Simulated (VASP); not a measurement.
# How strain moves the gap of LaZnSbO, part 4 of 6

How do the gap and the pressure of LaZnSbO answer to a change of volume or shape? All runs use LDA. Left out of this account: at least 1 further run (fields: a reference on another mesh). The start is a computed cell from the Materials Project.

VASP 6.6.1; LDA; plane waves and PAW (La, Zn, Sb, O).

Still holding for the runs below: Spin-orbit coupling is off here; it can split and shift levels that hold much weight on La and Sb by tenths of an eV or more.

So far. Step 4 (Bands, volume times 1.08): There is no gap at this level; the bands overlap by 0.08 eV. Semilocal levels underestimate gaps, so a small one may be lost here. The pressure is -10.32 GPa.

## Step 5: Bands, sheared, principal strains -4.2, +1.5, +2.9 %

The first cell is sheared at its own volume, which lowers its symmetry.

The input, INCAR:

```
SYSTEM = LaZnSbO
PREC = Accurate
ENCUT = 520
EDIFF = 1E-06
NELM = 100
ISMEAR = -1
SIGMA = 0.05
LREAL = .FALSE.
ALGO = Normal
GGA = CA
NBANDS = 54
LASPH = .TRUE.
LORBIT = 11
LWAVE = .FALSE.
LCHARG = .FALSE.
KPAR = 8
```

The input, POSCAR:

```
LaZnSbO
1.0
    4.3528360000     -0.0425150000      0.0536320000
   -0.0425150000      4.2234040000      0.1092860000
    0.1220870000      0.2487730000      9.4895500000
La Zn Sb O
2 2 2 2
Direct
    0.0000000000      0.5000000000      0.8806920000
    0.5000000000      0.0000000000      0.1193080000
    0.0000000000      0.0000000000      0.5000000000
    0.5000000000      0.5000000000      0.5000000000
    0.5000000000      0.0000000000      0.6801500000
    0.0000000000      0.5000000000      0.3198500000
    0.5000000000      0.5000000000      0.0000000000
    0.0000000000      0.0000000000      0.0000000000
```

The input, KPOINTS:

```
Automatic mesh
0
Gamma
7 7 3
0 0 0
```

The input, KPOINTS_OPT:

```
Line mode
12
Line-mode
Reciprocal
  0.00000000   0.50000000   0.00000000 X
  0.00000000   0.00000000   0.00000000 GAMMA

  0.00000000   0.00000000   0.00000000 GAMMA
 -0.50000000   0.00000000   0.00000000 Y

 -0.50000000   0.50000000   0.00000000 L
  0.00000000   0.00000000   0.00000000 GAMMA

  0.00000000   0.00000000   0.00000000 GAMMA
  0.50000000   0.00000000   0.50000000 Z

  0.50000000   0.50000000   0.50000000 N
  0.00000000   0.00000000   0.00000000 GAMMA

  0.00000000   0.00000000   0.00000000 GAMMA
  0.00000000   0.00000000   0.50000000 M

  0.00000000   0.50000000   0.50000000 R
  0.00000000   0.00000000   0.00000000 GAMMA
```

The projector-augmented-wave data sets are La, Zn, Sb and O (LDA family, release 64).

Run with:

```
mpirun -np 8 vasp_std
```

What it wrote:

```text
[... set-up lines as in an earlier step ...]
 entering main loop
       N       E                     dE             d eps       ncg     rms          rms(c)
DAV:   1     0.660139298127E+03    0.66014E+03   -0.25123E+04  8072   0.173E+03
DAV:   2     0.123652473487E+03   -0.53649E+03   -0.45912E+03  8450   0.337E+02
DAV:   3    -0.375392343177E+02   -0.16119E+03   -0.14925E+03  9708   0.178E+02
DAV:   4    -0.556554947012E+02   -0.18116E+02   -0.17627E+02 12394   0.592E+01
DAV:   5    -0.566396978115E+02   -0.98420E+00   -0.97864E+00 14600   0.140E+01    0.141E+01
DAV:   6    -0.501989693420E+02    0.64407E+01   -0.36441E+01 14208   0.353E+01    0.813E+00
DAV:   7    -0.501102100778E+02    0.88759E-01   -0.45848E+00 13480   0.123E+01    0.415E+00
DAV:   8    -0.500047597688E+02    0.10545E+00   -0.91673E-01 12784   0.397E+00    0.131E+00
DAV:   9    -0.499723636785E+02    0.32396E-01   -0.19222E-01 14512   0.215E+00    0.406E-01
DAV:  10    -0.499740260581E+02   -0.16624E-02   -0.28007E-02 11720   0.870E-01    0.161E-01
DAV:  11    -0.499742848465E+02   -0.25879E-03   -0.36404E-03 14976   0.265E-01    0.966E-02
DAV:  12    -0.499742808901E+02    0.39564E-05   -0.13211E-03 13904   0.151E-01    0.424E-02
DAV:  13    -0.499742495865E+02    0.31304E-04   -0.22601E-04 13376   0.705E-02    0.646E-03
DAV:  14    -0.499742521689E+02   -0.25824E-05   -0.25412E-05 12472   0.216E-02    0.277E-03
DAV:  15    -0.499742521230E+02    0.45928E-07   -0.12977E-06  6328   0.655E-03
   1 F= -.49974252E+02 E0= -.49973189E+02  d E =-.212589E-02
 Start KPOINTS_OPT (optional k-point list driver)
k-point batch [1-74\84]
       N       E                     dE             ncg
DAV:   1     0.346363996007E+05   -0.28895E+05     8076
DAV:   2    -0.451313834434E+04   -0.39150E+05     8364
DAV:   3    -0.150575544743E+05   -0.10544E+05     9988
DAV:   4    -0.162735806000E+05   -0.12160E+04    12732
DAV:   5    -0.163452986259E+05   -0.71718E+02    15424
DAV:   6    -0.163496517628E+05   -0.43531E+01    13714
DAV:   7    -0.163499197201E+05   -0.26796E+00    15400
DAV:   8    -0.163499385710E+05   -0.18851E-01    13768
DAV:   9    -0.163499396905E+05   -0.11195E-02    15314
DAV:  10    -0.163499397809E+05   -0.90429E-04    11088
DAV:  11    -0.163499397865E+05   -0.55929E-05     7650
DAV:  12    -0.163499397871E+05   -0.57725E-06     5584
k-point batch [75-84\84]
       N       E                     dE             ncg
DAV:   1     0.582913995544E+05   -0.21913E+04     1102
DAV:   2     0.530100452157E+05   -0.52814E+04     1120
DAV:   3     0.515830397270E+05   -0.14270E+04     1336
DAV:   4     0.514187292964E+05   -0.16431E+03     1768
DAV:   5     0.514086852665E+05   -0.10044E+02     2088
DAV:   6     0.514080491049E+05   -0.63616E+00     1792
DAV:   7     0.514080069261E+05   -0.42179E-01     2104
DAV:   8     0.514080040961E+05   -0.28301E-02     1816
DAV:   9     0.514080039165E+05   -0.17960E-03     2096
DAV:  10     0.514080039008E+05   -0.15668E-04     1512
DAV:  11     0.514080039000E+05   -0.85819E-06     1104
```

It took 99 s on 8 MPI ranks of Intel Xeon 6975P-C (Granite Rapids), shared host; peak memory 8.3 GiB.

From OUTCAR (step 5):

```text
   k-points           NKPTS =     74   k-points in BZ     NKDIM =     74   number of bands    NBANDS=     54

   ENCUT  =  520.0 eV  38.22 Ry    6.18 a.u.   8.09  7.86 17.65*2*pi/ulx,y,z

   NELECT =      68.0000    total number of electrons

 E-fermi :   6.6304

 k-point     1 :       0.0000    0.0000    0.0000
  band No.  band energies     occupation
    ...
     30       4.4156      2.00000
     31       4.7486      2.00000
     32       5.9422      2.00000
     33       6.1827      1.99974
     34       6.4255      1.96734
     35       6.7419      0.19420
     36       7.7115      0.00000
     37       8.0769      0.00000
     38       8.1982      0.00000
     39       8.3222      0.00000
    ...

  Total       -8.6428963     -5.4348221     -4.7794939      0.8046332     -2.1987321     -0.9922587
  in kB      -79.4508413    -49.9602417    -43.9360602      7.3966854    -20.2121037     -9.1214551
  external PRESSURE =     -57.7823811 kB  Pullay stress =       0.0000000 kB

 POSITION                                       TOTAL-FORCE (eV/Angst)
 -----------------------------------------------------------------------------------
      0.08626      2.33079      8.41201         0.158080      0.342047      0.401848
      2.19098      0.00842      1.15900        -0.158080     -0.342047     -0.401848
      0.06104      0.12439      4.74477         0.062865     -0.213709      0.071857
      2.21620      2.21483      4.82623        -0.062865      0.213709     -0.071857
      2.25946      0.14795      6.48113         0.003262     -0.082303     -0.202457
      0.01779      2.19127      3.08988        -0.003262      0.082303      0.202457
      2.15516      2.09044      0.08146         0.047249     -0.035419     -0.006800
      0.00000      0.00000      0.00000        -0.047249      0.035419      0.006800
 -----------------------------------------------------------------------------------
    total drift:                               -0.000000     -0.000000     -0.000000

  FREE ENERGIE OF THE ION-ELECTRON SYSTEM (eV)
  ---------------------------------------------------
  free  energy   TOTEN  =       -49.9742521230 eV

  energy  without entropy=      -49.9721262346  energy(sigma->0) =      -49.97318918

[... 1 part as in an earlier step ...]

[... 14 further parts left out ...]
```

The path and its labels are those of the sheared lattice, so a letter need not mean the same point as in the unstrained cell.

Numbers from this step:

| Item | Value |
| --- | --- |
| irreducible k-points | 74 |
| symmetry operations | 2 |
| free energy (TOTEN) | -49.97 eV |
| energy at zero smearing | -49.97 eV |
| Fermi energy | 6.630 eV |
| pressure | -5.778 GPa |
| metallic, judged on the points sampled | no |
| least gap on mesh and path | 0.1077 eV |
| least direct gap on mesh and path | 0.2358 eV |
| valence top at k | 0.1429, 0, 0 |
| conduction bottom at k | 0, 0.04545, 0.04545 |
| least direct gap at k | 0, 0.04545, 0.04545 |

Electronic bands along the path, in eV, zero at the valence-band top; v1 is the highest filled band, c1 the lowest empty one:

| point | v4 | v3 | v2 | v1 | c1 | c2 | c3 | c4 |
| --- | --- | --- | --- | --- | --- | --- | --- | --- |
| X | -2.07 | -1.71 | -0.89 | -0.77 | 1.19 | 1.42 | 1.52 | 1.61 |
| 0.45 of the way | -1.82 | -1.66 | -1.12 | -0.27 | 0.71 | 1.49 | 1.71 | 1.87 |
| Γ | -1.79 | -0.60 | -0.36 | -0.12 | 0.20 | 1.17 | 1.53 | 1.66 |
| 0.45 of the way | -1.67 | -1.50 | -1.01 | -0.04 | 0.96 | 1.56 | 1.77 | 1.82 |
| Y | -2.01 | -1.84 | -0.65 | -0.61 | 1.47 | 1.55 | 1.63 | 1.64 |
| jump to L | -3.00 | -2.98 | -2.62 | -2.56 | 0.65 | 0.78 | 1.04 | 1.32 |
| 0.55 of the way | -2.97 | -1.69 | -1.49 | -1.26 | 1.40 | 1.62 | 1.74 | 1.87 |
| Γ | -1.79 | -0.60 | -0.36 | -0.12 | 0.20 | 1.17 | 1.53 | 1.66 |
| 0.45 of the way | -1.67 | -1.45 | -0.92 | -0.11 | 0.98 | 1.50 | 1.73 | 1.82 |
| Z | -1.68 | -1.52 | -0.63 | -0.58 | 1.22 | 1.37 | 1.70 | 1.72 |
| jump to N | -3.06 | -3.03 | -2.55 | -2.44 | 0.87 | 0.91 | 1.44 | 1.68 |
| 0.45 of the way | -3.13 | -2.10 | -1.52 | -1.38 | 1.15 | 1.36 | 1.69 | 1.84 |
| Γ | -1.79 | -0.60 | -0.36 | -0.12 | 0.20 | 1.17 | 1.53 | 1.66 |
| 0.55 of the way | -1.75 | -1.09 | -0.37 | -0.17 | 0.17 | 1.21 | 1.33 | 1.66 |
| M | -1.71 | -1.51 | -0.39 | -0.20 | 0.17 | 1.17 | 1.29 | 1.66 |
| jump to R | -1.76 | -1.45 | -0.87 | -0.72 | 0.96 | 1.36 | 1.56 | 1.60 |
| 0.45 of the way | -1.77 | -1.60 | -0.96 | -0.36 | 0.73 | 1.49 | 1.64 | 1.83 |
| Γ | -1.79 | -0.60 | -0.36 | -0.12 | 0.20 | 1.17 | 1.53 | 1.66 |

Of the projections kept (La, Zn, Sb, O), the largest for each band there, as a share of the weight inside these atoms' spheres; weight between the spheres isn't counted:

| point | v4 | v3 | v2 | v1 | c1 | c2 | c3 | c4 |
| --- | --- | --- | --- | --- | --- | --- | --- | --- |
| X | Sb 0.57 | Sb 0.56 | Sb 0.62 | Sb 0.62 | Zn 0.37 | La 0.48 | La 0.90 | La 0.86 |
| Γ | Sb 0.56 | Sb 0.51 | Zn 0.67 | Sb 0.62 | Sb 0.58 | La 0.42 | La 0.83 | La 1.00 |
| Y | Sb 0.57 | Sb 0.57 | Sb 0.62 | Sb 0.62 | La 0.67 | La 0.79 | La 0.76 | La 0.69 |
| L | Sb 0.44 | Sb 0.52 | Sb 0.49 | Sb 0.49 | La 0.50 | La 0.50 | La 0.57 | La 0.64 |
| Γ | Sb 0.56 | Sb 0.51 | Zn 0.67 | Sb 0.62 | Sb 0.58 | La 0.42 | La 0.83 | La 1.00 |
| Z | Sb 0.57 | Sb 0.56 | Sb 0.62 | Sb 0.62 | La 0.58 | La 0.64 | La 0.82 | La 0.83 |

Force by atom:

| atom | x (eV/Å) | y (eV/Å) | z (eV/Å) | size |
| --- | --- | --- | --- | --- |
| La1 | 0.158 | 0.342 | 0.402 | 0.551 |
| La2 | -0.158 | -0.342 | -0.402 | 0.551 |
| Zn3 | 0.063 | -0.214 | 0.072 | 0.234 |
| Zn4 | -0.063 | 0.214 | -0.072 | 0.234 |
| Sb5 | 0.003 | -0.082 | -0.202 | 0.219 |
| Sb6 | -0.003 | 0.082 | 0.202 | 0.219 |
| O7 | 0.047 | -0.035 | -0.007 | 0.059 |
| O8 | -0.047 | 0.035 | 0.007 | 0.059 |

The gap is 0.11 eV, indirect. So small a gap away from the labelled points may be a crossing that the sampling misses. The path differs from that of the listed cell and a band edge lies off the zone's corner points, so the two gaps may rest on unlike samples. The pressure is -5.78 GPa, and the symmetry operations fall from 16 to 2.

## Step 6: Bands, volume times 0.96

The cell is compressed evenly, with fractional positions held.

INCAR is that of step 5.

Changes to POSCAR since step 5:

```diff
@@ -2,5 +2,5 @@
 1.0
-    4.3528360000     -0.0425150000      0.0536320000
-   -0.0425150000      4.2234040000      0.1092860000
-    0.1220870000      0.2487730000      9.4895500000
+    4.1889056001      0.0000000000      0.0000000000
+    0.0000000000      4.1889056001      0.0000000000
+    0.0000000000      0.0000000000      9.5354560803
 La Zn Sb O
```

KPOINTS is that of step 5.

The input, KPOINTS_OPT:

```
Line mode
12
Line-mode
Reciprocal
  0.00000000   0.00000000   0.00000000 GAMMA
  0.00000000   0.50000000   0.00000000 X

  0.00000000   0.50000000   0.00000000 X
  0.50000000   0.50000000   0.00000000 M

  0.50000000   0.50000000   0.00000000 M
  0.00000000   0.00000000   0.00000000 GAMMA

  0.00000000   0.00000000   0.00000000 GAMMA
  0.00000000   0.00000000   0.50000000 Z

  0.00000000   0.00000000   0.50000000 Z
  0.00000000   0.50000000   0.50000000 R

  0.00000000   0.50000000   0.50000000 R
  0.50000000   0.50000000   0.50000000 A

  0.50000000   0.50000000   0.50000000 A
  0.00000000   0.00000000   0.50000000 Z

  0.00000000   0.50000000   0.00000000 X
  0.00000000   0.50000000   0.50000000 R

  0.50000000   0.50000000   0.00000000 M
  0.50000000   0.50000000   0.50000000 A
```

Run with:

```
mpirun -np 8 vasp_std
```

What it wrote:

```text
[... set-up lines as in an earlier step ...]
 entering main loop
       N       E                     dE             d eps       ncg     rms          rms(c)
DAV:   1     0.665044891329E+03    0.66504E+03   -0.25060E+04  2184   0.175E+03
DAV:   2     0.122810047598E+03   -0.54223E+03   -0.45942E+03  2250   0.342E+02
DAV:   3    -0.383729339752E+02   -0.16118E+03   -0.14942E+03  2610   0.181E+02
DAV:   4    -0.561051082117E+02   -0.17732E+02   -0.17245E+02  3350   0.598E+01
DAV:   5    -0.571167448157E+02   -0.10116E+01   -0.10052E+01  3872   0.143E+01    0.144E+01
DAV:   6    -0.503971663342E+02    0.67196E+01   -0.36194E+01  3840   0.382E+01    0.838E+00
DAV:   7    -0.504175521849E+02   -0.20386E-01   -0.49048E+00  3656   0.129E+01    0.440E+00
DAV:   8    -0.503287770478E+02    0.88775E-01   -0.10727E+00  3496   0.413E+00    0.157E+00
DAV:   9    -0.502813641135E+02    0.47413E-01   -0.19729E-01  3848   0.254E+00    0.491E-01
DAV:  10    -0.502831762826E+02   -0.18122E-02   -0.40724E-02  3376   0.980E-01    0.179E-01
DAV:  11    -0.502833282854E+02   -0.15200E-03   -0.40414E-03  3968   0.373E-01    0.803E-02
DAV:  12    -0.502833555107E+02   -0.27225E-04   -0.50051E-04  3616   0.103E-01    0.223E-02
DAV:  13    -0.502833610988E+02   -0.55880E-05   -0.79650E-05  3808   0.385E-02    0.143E-02
DAV:  14    -0.502833587842E+02    0.23146E-05   -0.12981E-05  3464   0.183E-02    0.470E-03
DAV:  15    -0.502833587601E+02    0.24005E-07   -0.19415E-06  2064   0.645E-03
   1 F= -.50283359E+02 E0= -.50280748E+02  d E =-.522073E-02
 Start KPOINTS_OPT (optional k-point list driver)
k-point batch [1-20\108]
       N       E                     dE             ncg
DAV:   1     0.993167481295E+04   -0.14109E+05     2194
DAV:   2    -0.696805515657E+03   -0.10628E+05     2240
DAV:   3    -0.360117842784E+04   -0.29044E+04     2634
DAV:   4    -0.394571901723E+04   -0.34454E+03     3434
DAV:   5    -0.396632458649E+04   -0.20606E+02     4216
DAV:   6    -0.396749160731E+04   -0.11670E+01     3706
DAV:   7    -0.396756576555E+04   -0.74158E-01     4200
DAV:   8    -0.396757071350E+04   -0.49479E-02     3648
DAV:   9    -0.396757105077E+04   -0.33728E-03     4200
DAV:  10    -0.396757107530E+04   -0.24531E-04     3032
DAV:  11    -0.396757107698E+04   -0.16718E-05     2080
DAV:  12    -0.396757107713E+04   -0.15686E-06     1536
[...]
k-point batch [101-108\108]
       N       E                     dE             ncg
DAV:   1     0.265930656485E+05   -0.14314E+05      882
DAV:   2     0.224198857603E+05   -0.41732E+04      894
DAV:   3     0.212815753911E+05   -0.11383E+04     1106
DAV:   4     0.211530046934E+05   -0.12857E+03     1310
DAV:   5     0.211460216761E+05   -0.69830E+01     1610
DAV:   6     0.211455148779E+05   -0.50680E+00     1520
DAV:   7     0.211454852264E+05   -0.29652E-01     1632
DAV:   8     0.211454831981E+05   -0.20283E-02     1480
DAV:   9     0.211454830987E+05   -0.99390E-04     1632
DAV:  10     0.211454830928E+05   -0.58593E-05     1224
DAV:  11     0.211454830926E+05   -0.24122E-06      824
```

Elapsed: 77 s, on 8 MPI ranks; peak memory 3.6 GiB; 10 min of CPU time.

From OUTCAR (step 6):

```text
   ENCUT  =  520.0 eV  38.22 Ry    6.18 a.u.   7.79  7.79 17.73*2*pi/ulx,y,z

   NELECT =      68.0000    total number of electrons

 E-fermi :   7.0897

 k-point     1 :       0.0000    0.0000    0.0000
  band No.  band energies     occupation
    ...
     31       5.0232      2.00000
     32       6.2195      2.00000
     33       6.9514      1.88172
     34       7.0620      1.27076
     35       7.0620      1.27076
     36       8.2491      0.00000
     37       8.5997      0.00000
     38       8.7434      0.00000
     39       8.8230      0.00000
     40       8.9434      0.00000
    ...

  Total       -2.6790677     -2.6790677     -2.9685723      0.0000000      0.0000000      0.0000000
  in kB      -25.6537967    -25.6537967    -28.4259902      0.0000000      0.0000000      0.0000000
  external PRESSURE =     -26.5778612 kB  Pullay stress =       0.0000000 kB

 POSITION                                       TOTAL-FORCE (eV/Angst)
 -----------------------------------------------------------------------------------
      0.00000      2.09445      8.39780         0.000000     -0.000000     -0.065979
      2.09445      0.00000      1.13766         0.000000      0.000000      0.065979
      0.00000      0.00000      4.76773         0.000000     -0.000000      0.000000
      2.09445      2.09445      4.76773         0.000000      0.000000      0.000000
      2.09445      0.00000      6.48554         0.000000     -0.000000     -0.120063
      0.00000      2.09445      3.04992         0.000000      0.000000      0.120063
      2.09445      2.09445      0.00000         0.000000      0.000000      0.000000
      0.00000      0.00000      0.00000         0.000000     -0.000000      0.000000
 -----------------------------------------------------------------------------------
    total drift:                                0.000000      0.000000      0.000000

  FREE ENERGIE OF THE ION-ELECTRON SYSTEM (eV)
  ---------------------------------------------------
  free  energy   TOTEN  =       -50.2833587601 eV

  energy  without entropy=      -50.2781380279  energy(sigma->0) =      -50.28074839

[... 5 parts as in an earlier step ...]

[... 11 further parts left out ...]
```

Numbers from this step:

```
irreducible k-points                   : 20
symmetry operations                    : 16
free energy (TOTEN)                    : -50.2834 eV
energy at zero smearing                : -50.2807 eV
Fermi energy                           : 7.090 eV
pressure                               : -2.658 GPa
metallic, judged on the points sampled : yes
```

Electronic bands along the path, in eV, zero at the Fermi level; # counts the bands kept in this run:

| point | #19 | #20 | #21 | #22 | #23 | #24 | #25 | #26 |
| --- | --- | --- | --- | --- | --- | --- | --- | --- |
| Γ | -2.07 | -0.87 | -0.14 | -0.03 | -0.03 | 1.16 | 1.51 | 1.65 |
| 0.45 of the way | -1.79 | -1.73 | -1.26 | -0.11 | 0.82 | 1.46 | 1.75 | 1.85 |
| X | -2.17 | -2.17 | -0.76 | -0.76 | 1.44 | 1.44 | 1.57 | 1.57 |
| 0.45 of the way | -2.48 | -2.48 | -2.09 | -2.09 | 1.06 | 1.06 | 1.41 | 1.41 |
| M | -3.28 | -3.28 | -2.91 | -2.91 | 0.68 | 0.68 | 0.91 | 0.91 |
| 0.55 of the way | -3.21 | -1.88 | -1.58 | -1.55 | 1.35 | 1.59 | 1.60 | 1.88 |
| Γ | -2.07 | -0.87 | -0.14 | -0.03 | -0.03 | 1.16 | 1.51 | 1.65 |
| 0.45 of the way | -2.03 | -1.25 | -0.09 | -0.08 | -0.08 | 1.19 | 1.27 | 1.65 |
| Z | -1.99 | -1.80 | -0.16 | -0.16 | -0.01 | 1.05 | 1.25 | 1.65 |
| 0.45 of the way | -1.62 | -1.56 | -1.42 | -0.29 | 0.90 | 1.39 | 1.59 | 1.83 |
| R | -1.90 | -1.90 | -0.73 | -0.73 | 1.21 | 1.21 | 1.66 | 1.66 |
| 0.45 of the way | -2.54 | -2.54 | -2.22 | -2.22 | 1.20 | 1.20 | 1.53 | 1.53 |
| A | -3.29 | -3.29 | -2.80 | -2.80 | 0.78 | 0.78 | 1.31 | 1.31 |
| 0.45 of the way | -3.43 | -2.27 | -1.65 | -1.57 | 1.27 | 1.28 | 1.30 | 1.91 |
| Z | -1.99 | -1.80 | -0.16 | -0.16 | -0.01 | 1.05 | 1.25 | 1.65 |
| jump to X | -2.17 | -2.17 | -0.76 | -0.76 | 1.44 | 1.44 | 1.57 | 1.57 |
| 0.55 of the way | -2.02 | -2.02 | -0.74 | -0.74 | 1.32 | 1.32 | 1.61 | 1.61 |
| R | -1.90 | -1.90 | -0.73 | -0.73 | 1.21 | 1.21 | 1.66 | 1.66 |
| jump to M | -3.28 | -3.28 | -2.91 | -2.91 | 0.68 | 0.68 | 0.91 | 0.91 |
| 0.45 of the way | -3.28 | -3.28 | -2.86 | -2.86 | 0.72 | 0.72 | 1.05 | 1.05 |
| A | -3.29 | -3.29 | -2.80 | -2.80 | 0.78 | 0.78 | 1.31 | 1.31 |

Of the projections kept (La, Zn, Sb, O), the largest for each band there, as a share of the weight inside these atoms' spheres; weight between the spheres isn't counted:

| point | #19 | #20 | #21 | #22 | #23 | #24 | #25 | #26 |
| --- | --- | --- | --- | --- | --- | --- | --- | --- |
| Γ | Sb 0.55 | Sb 0.53 | Zn 0.82 | Sb 0.69 | Sb 0.69 | La 0.39 | La 0.88 | La 1.00 |
| X | Sb 0.56 | Sb 0.56 | Sb 0.62 | Sb 0.62 | La 0.73 | La 0.73 | La 0.67 | La 0.67 |
| M | Sb 0.57 | Sb 0.57 | Sb 0.48 | Sb 0.48 | La 0.49 | La 0.49 | La 0.56 | La 0.56 |
| Γ | Sb 0.55 | Sb 0.53 | Zn 0.82 | Sb 0.69 | Sb 0.69 | La 0.39 | La 0.88 | La 1.00 |
| Z | Sb 0.50 | Sb 0.63 | Sb 0.70 | Sb 0.70 | Zn 0.87 | La 0.88 | La 0.50 | La 1.00 |
| R | Sb 0.57 | Sb 0.57 | Sb 0.62 | Sb 0.62 | La 0.61 | La 0.61 | La 0.79 | La 0.79 |

Force by atom:

| atom | x (eV/Å) | y (eV/Å) | z (eV/Å) | size |
| --- | --- | --- | --- | --- |
| La1 | 0.000 | 0.000 | -0.066 | 0.066 |
| La2 | 0.000 | 0.000 | 0.066 | 0.066 |
| Zn3 | 0.000 | 0.000 | 0.000 | 0.000 |
| Zn4 | 0.000 | 0.000 | 0.000 | 0.000 |
| Sb5 | 0.000 | 0.000 | -0.120 | 0.120 |
| Sb6 | 0.000 | 0.000 | 0.120 | 0.120 |
| O7 | 0.000 | 0.000 | 0.000 | 0.000 |
| O8 | 0.000 | 0.000 | 0.000 | 0.000 |

There is no gap at this level; the bands overlap by 0.06 eV. Semilocal levels underestimate gaps, so a small one may be lost here. The pressure is -2.66 GPa.

[end of part 4 of 6]

[Lines on the potential files, build, host, timing and source positions are cut from VASP's logs without a mark.]

[Logs are printed without paths, hosts, clocks, repeated set-up lines and the standing remarks that a program may print on its own settings, such as how far it seeks lower states.]

[Hosts, paths, dates, database ids (printed as entryN), source tags and the programs' standing remarks are cut or masked in the printed files.]

[A measured line is paired with the nearest computed mode of its activity, which favours agreement.]

[In band tables of VASP the shares of atoms and orbitals are scaled to a sum of 1 inside the atoms' spheres.]
